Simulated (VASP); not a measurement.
# MgTl (Pm-3m) in VASP: single point with r2SCAN

Aim: the single point of MgTl with r2SCAN.

Program: VASP 6.6.1. These are calculated values, not measurements. Logs are shortened: lines on timing, memory, paths and dates and some standing lists are left out, and cuts for length are marked.

### 1 The cell of the first run

It takes space group Pm-3m (No. 221, cubic). The conventional cell has a = 3.582 Å, b = 3.582 Å, c = 3.582 Å, α = 90.00°, β = 90.00°, γ = 90.00°. Mg (site symmetry m-3m) has 8 Tl at 3.10 Å and 6 Mg at 3.58 Å within 4.1 Å. Within 4.1 Å of Tl (site symmetry m-3m) lie 8 Mg at 3.10 Å and 6 Tl at 3.58 Å.

### 2 Single point, r2SCAN

Input file POSCAR:

```
MgTl
1.0
    3.5817791100      0.0000000000      0.0000000000
    0.0000000000      3.5817791100      0.0000000000
    0.0000000000      0.0000000000      3.5817791100
Mg Tl
1 1
Direct
    0.0000000000      0.0000000000      0.0000000000
    0.5000000000      0.5000000000      0.5000000000
```

Input file INCAR.step1:

```
SYSTEM = MgTl
ALGO = Normal
EDIFF = 1E-5
ENCUT = 920
GGA = PE
GGA_COMPAT = .FALSE.
ISMEAR = -1
LASPH = .TRUE.
LCHARG = .FALSE.
LREAL = .FALSE.
LWAVE = .TRUE.
NBANDS = 18
NELM = 120
PREC = Accurate
SIGMA = 0.1
```

Input file INCAR.step2:

```
SYSTEM = MgTl
ALGO = Normal
EDIFF = 1E-6
ENCUT = 920
GGA_COMPAT = .FALSE.
ISIF = 2
ISMEAR = -1
ISTART = 1
LASPH = .TRUE.
LCHARG = .FALSE.
LMIXTAU = .TRUE.
LREAL = .FALSE.
LWAVE = .FALSE.
METAGGA = R2SCAN
NBANDS = 18
NELM = 120
PREC = Accurate
SIGMA = 0.1
```

Input file KPOINTS:

```
k-points
0
G
  9 9 9
  0 0 0
```

Potentials or basis: VASP PAW PBE potentials, release 64 (Mg_sv, Tl_d).

Started as:

```console
$ cat potpaw_PBE.64/Mg_sv/POTCAR potpaw_PBE.64/Tl_d/POTCAR > POTCAR
$ cp INCAR.step1 INCAR
$ mpirun -np 1 vasp_std > vasp.out
$ cp INCAR.step2 INCAR
$ mpirun -np 1 vasp_std > vasp.out
```

OUTCAR:

```text
SYSTEM = MgTl
   EDIFF = 1E-6
   ENCUT = 920
   ISIF = 2
   ISMEAR = -1
   ISTART = 1
   LASPH = .TRUE.
   LREAL = .FALSE.
   METAGGA = R2SCAN
   NELM = 120
   PREC = Accurate

 ion  position               nearest neighbor table
   1  0.000  0.000  0.000-   2 3.10   2 3.10   2 3.10   2 3.10   2 3.10   2 3.10   2 3.10   2 3.10

   2  0.500  0.500  0.500-   1 3.10   1 3.10   1 3.10   1 3.10   1 3.10   1 3.10   1 3.10   1 3.10

  LATTYP: Found a simple cubic cell.
 ALAT       =     3.5817791100

  Lattice vectors:

 A1 = (   3.5817791100,   0.0000000000,   0.0000000000)
 A2 = (   0.0000000000,   3.5817791100,   0.0000000000)
 A3 = (   0.0000000000,   0.0000000000,   3.5817791100)

Analysis of symmetry for initial positions (statically):
=====================================================================
 Subroutine PRICEL returns:
 Original cell was already a primitive cell.

 Routine SETGRP: Setting up the symmetry group for a
 simple cubic supercell.

 Subroutine GETGRP returns: Found 48 space group operations
 (whereof 48 operations were pure point group operations)
 out of a pool of 48 trial point group operations.

The static configuration has the point symmetry O_h .

Analysis of symmetry for dynamics (positions and initial velocities):
=====================================================================
 Subroutine PRICEL returns:
 Original cell was already a primitive cell.

 Routine SETGRP: Setting up the symmetry group for a
 simple cubic supercell.

 Subroutine GETGRP returns: Found 48 space group operations
 (whereof 48 operations were pure point group operations)
 out of a pool of 48 trial point group operations.

The dynamic configuration has the point symmetry O_h .

 Subroutine INISYM returns: Found 48 space group operations
 (whereof 48 operations are pure point group operations),
 and found     1 'primitive' translations

----------------------------------------------------------------------------------------

                                     Primitive cell

  volume of cell :      45.9512

  direct lattice vectors                    reciprocal lattice vectors
     3.581779110  0.000000000  0.000000000     0.279190863  0.000000000  0.000000000
     0.000000000  3.581779110  0.000000000     0.000000000  0.279190863  0.000000000
     0.000000000  0.000000000  3.581779110     0.000000000  0.000000000  0.279190863

[... 73 lines left out ...]
 SYSTEM =  MgTl
   PREC   = accura    normal or accurate (medium, high low for compatibility)
   ISTART =      1    job   : 0-new  1-cont  2-samecut
   ICHARG =      0    charge: 1-file 2-atom 10-const
   ISPIN  =      1    spin polarized calculation?
   LNONCOLLINEAR =      F non collinear calculations
   LSORBIT =      F    spin-orbit coupling
   LASPH  =      T    aspherical Exc in radial PAW
   ENCUT  =  920.0 eV  67.62 Ry    8.22 a.u.   8.86  8.86  8.86*2*pi/ulx,y,z
   NELM   =    120;   NELMIN=  2; NELMDL=  0     # of ELM steps
   EDIFF  = 0.1E-05   stopping-criterion for ELM
   LREAL  =      F    real-space projection
   EDIFFG = 0.1E-04   stopping-criterion for IOM
   NSW    =      0    number of steps for IOM
   IBRION =     -1    ionic relax: 0-MD 1-quasi-New 2-CG
   NFREE  =      0    steps in history (QN), initial steepest desc. (CG)
   ISIF   =      2    stress and relaxation
   ISYM   =      2    0-nonsym 1-usesym 2-fastsym
   POTIM  = 0.5000    time-step for ionic-motion
   TEBEG  =    0.0;   TEEND  =   0.0 temperature during run
   PSTRESS=    0.0 pullay stress
   NELECT =      23.0000    total number of electrons
   NUPDOWN=      -1.0000    fix difference up-down
   EMIN   =  10.00;   EMAX   =-10.00  energy-range for DOS
   EFERMI =   0.00;   METHOD = LEGACY
   ISMEAR =    -1;   SIGMA  =   0.10  broadening in eV -4-tet -1-fermi 0-gaus
   EFERMI_NEDOS =   21; number of points for ismear=-14 and -15
   IALGO  =     38    algorithm
   IMIX   =      4    mixing-type and parameters
     AMIX     =   0.40;   BMIX     =  1.00
     AMIX_MAG =   1.60;   BMIX_MAG =  1.00
  volume/ion in A,a.u.               =      22.98       155.05
  Fermi-wavevector in a.u.,A,eV,Ry     =   1.299826  2.456315 22.987701  1.689548
  Thomas-Fermi vector in A             =   2.431065
   LORBIT       =      0    0 simple, 1 ext, 2 COOP (PROOUT), +10 PAW based schemes
   METAGGA = R2SCAN    functional components
   LHFCALC =     F    Hartree Fock is set to
   AEXX    =    0.0000 exact exchange contribution
   IVDW    =     0    specifies the selected vdW correction
   LEPSILON=     F    determine dielectric tensor
   LRPA    =     F    only Hartree local field effects (RPA)
 non-spin polarized calculation
  energy-cutoff  :      920.00
  volume of cell :       45.95
 maximum number of plane-waves:      2945
 NGX is ok and might be reduce to    36
   NGX = 17   NGY = 17   NGZ = 17

 number of electron      22.9999985 magnetization

 Free energy of the ion-electron system (eV)
  ---------------------------------------------------
  ext. energy  EPLUGINS =         0.00000000
  ---------------------------------------------------
  free energy    TOTEN  =       -57.43712632 eV

  energy without entropy =      -57.41375288  energy(sigma->0) =      -57.42543960

 E-fermi :   5.9235     XC(G=0): -10.9018

 val. band max:        5.9054839084   @ k =   0.2222   0.2222   0.2222
 cond. band min:       5.9855504098   @ k =   0.3333   0.2222   0.1111
 fundamental gap:      0.0800665015
 Fermi energy:         5.9234780464

 k-point     1 :       0.0000    0.0000    0.0000
  band No.  band energies     occupation
      1     -73.9277      2.00000
      2     -39.0324      2.00000
      3     -39.0324      2.00000
      4     -39.0324      2.00000
      5      -6.5520      2.00000
      6      -6.5520      2.00000
[... 481 lines left out ...]
      5      -6.4938      2.00000
      6      -6.3408      2.00000
[... 10 lines left out ...]
     17      15.6946      0.00000
     18      17.6335      0.00000

 [... further k-points ...]
[... 5 lines left out ...]
  --------------------------------------------------------------------------------------
  -------------------------------------------------------------------------------------
  Total        0.5500838      0.5500838      0.5500838      0.0000000      0.0000000      0.0000000
  in kB       19.1797541     19.1797541     19.1797541      0.0000000      0.0000000      0.0000000
  external PRESSURE =      19.1797541 kB  Pullay stress =       0.0000000 kB

 VOLUME and BASIS-vectors are now :
 -----------------------------------------------------------------------------
  energy-cutoff  :      920.00
  volume of cell :       45.95
      direct lattice vectors                 reciprocal lattice vectors
     3.581779110  0.000000000  0.000000000     0.279190863  0.000000000  0.000000000
     0.000000000  3.581779110  0.000000000     0.000000000  0.279190863  0.000000000
     0.000000000  0.000000000  3.581779110     0.000000000  0.000000000  0.279190863

 POSITION                                       TOTAL-FORCE (eV/Angst)
 -----------------------------------------------------------------------------------
      0.00000      0.00000      0.00000         0.000000      0.000000      0.000000
      1.79089      1.79089      1.79089         0.000000      0.000000      0.000000
 -----------------------------------------------------------------------------------
    total drift:                                0.000000      0.000000      0.000000

  FREE ENERGIE OF THE ION-ELECTRON SYSTEM (eV)
  ---------------------------------------------------
  free  energy   TOTEN  =       -57.4371263194 eV

  energy  without entropy=      -57.4137528836  energy(sigma->0) =      -57.42543960
```

OSZICAR.step1:

```text
N       E                     dE             d eps       ncg     rms          rms(c)
DAV:   1     0.203179683792E+03    0.20318E+03   -0.18092E+04  1260   0.199E+03
DAV:   2     0.228605111729E+01   -0.20089E+03   -0.19834E+03  1394   0.439E+02
DAV:   3    -0.381626696357E+01   -0.61023E+01   -0.60695E+01  1846   0.705E+01
DAV:   4    -0.389266720861E+01   -0.76400E-01   -0.76340E-01  1472   0.667E+00
DAV:   5    -0.389395118691E+01   -0.12840E-02   -0.12839E-02  1552   0.732E-01    0.424E+00
DAV:   6    -0.382107156530E+01    0.72880E-01   -0.70261E-02  1418   0.256E+00    0.261E+00
DAV:   7    -0.379048120682E+01    0.30590E-01   -0.57334E-02  1682   0.216E+00    0.636E-01
DAV:   8    -0.378927922678E+01    0.12020E-02   -0.45069E-03  1568   0.558E-01    0.144E-01
DAV:   9    -0.378928108967E+01   -0.18629E-05   -0.30845E-04  1466   0.149E-01    0.336E-02
DAV:  10    -0.378928345301E+01   -0.23633E-05   -0.98117E-06  1182   0.294E-02
   1 F= -.37892835E+01 E0= -.37761461E+01  d E =-.262746E-01
```

Wall time 2.9 min (1 thread of AMD EPYC 9R45 (Zen 5), shared host); peak memory 0.22 GiB.

Results:

- Free energy: -57.4371 eV
- Pressure: 1.9 GPa
- Band gap on the k mesh: zero (an odd number of electrons rules out a gap without spin polarisation)

Levels at points of the mesh, in eV from the Fermi level:
```tsv
k point	band 7	band 8	band 9	band 10	band 11	band 12	band 13	band 14	band 15	band 16
(0.00, 0.00, 0.00)	-12.05	-12.05	-12.05	-10.51	2.56	2.56	2.56	4.39	5.53	5.53
```

Caveat: the PAW data sets were made with another functional, which shifts forces and pressure a little; spin-orbit coupling is left out, which moves the levels of the heavy elements.

The gap in the log of VASP goes by the Fermi energy; the results here count the filled bands.